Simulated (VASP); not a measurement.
A run of VASP 6.6.1 is set up as follows.

The input INCAR:

```
SYSTEM = HfZr3B
ALGO = Fast
EDIFF = 1E-6
ENCUT = 520
GGA = PE
ISIF = 2
ISMEAR = 0
LASPH = .TRUE.
LCHARG = .FALSE.
LREAL = .FALSE.
LWAVE = .FALSE.
NBANDS = 32
NELM = 100
PREC = Accurate
SIGMA = 0.1
```

Contents of KPOINTS:

```
k-points
0
G
  4 4 4
  0 0 0
```

File POSCAR:

```
HfZr3B
1.0
    4.5596862887      0.0000000000      0.0000000000
    0.0000000000      4.5596862887      0.0000000000
    0.0000000000      0.0000000000      4.5596862887
Hf B Zr
1 1 3
Direct
    0.0000000000      0.0000000000      0.0000000000
    0.5000000000      0.5000000000      0.5000000000
    0.0000000000      0.5000000000      0.5000000000
    0.5000000000      0.5000000000      0.0000000000
    0.5000000000      0.0000000000      0.5000000000
```

Potentials or basis: VASP PAW PBE potentials, release 64 (Hf_pv, B, Zr_sv).

Run with:

```sh
$ cat potpaw_PBE.64/Hf_pv/POTCAR potpaw_PBE.64/B/POTCAR potpaw_PBE.64/Zr_sv/POTCAR > POTCAR
$ mpirun -np 1 vasp_std > vasp.out
```

Q: Predict the band gap on the k mesh.

A: None (metal or under the smearing width).

Q: Estimate the pressure.

A: 10.6 GPa.

Spin-orbit coupling is left out, which matters for the levels of Hf.

Run time: the PBE single point behind this (5 atoms in its input) took 23 s of wall time on one MPI rank of Intel Xeon 6975P-C (Granite Rapids). The host was shared, so the time is rough.
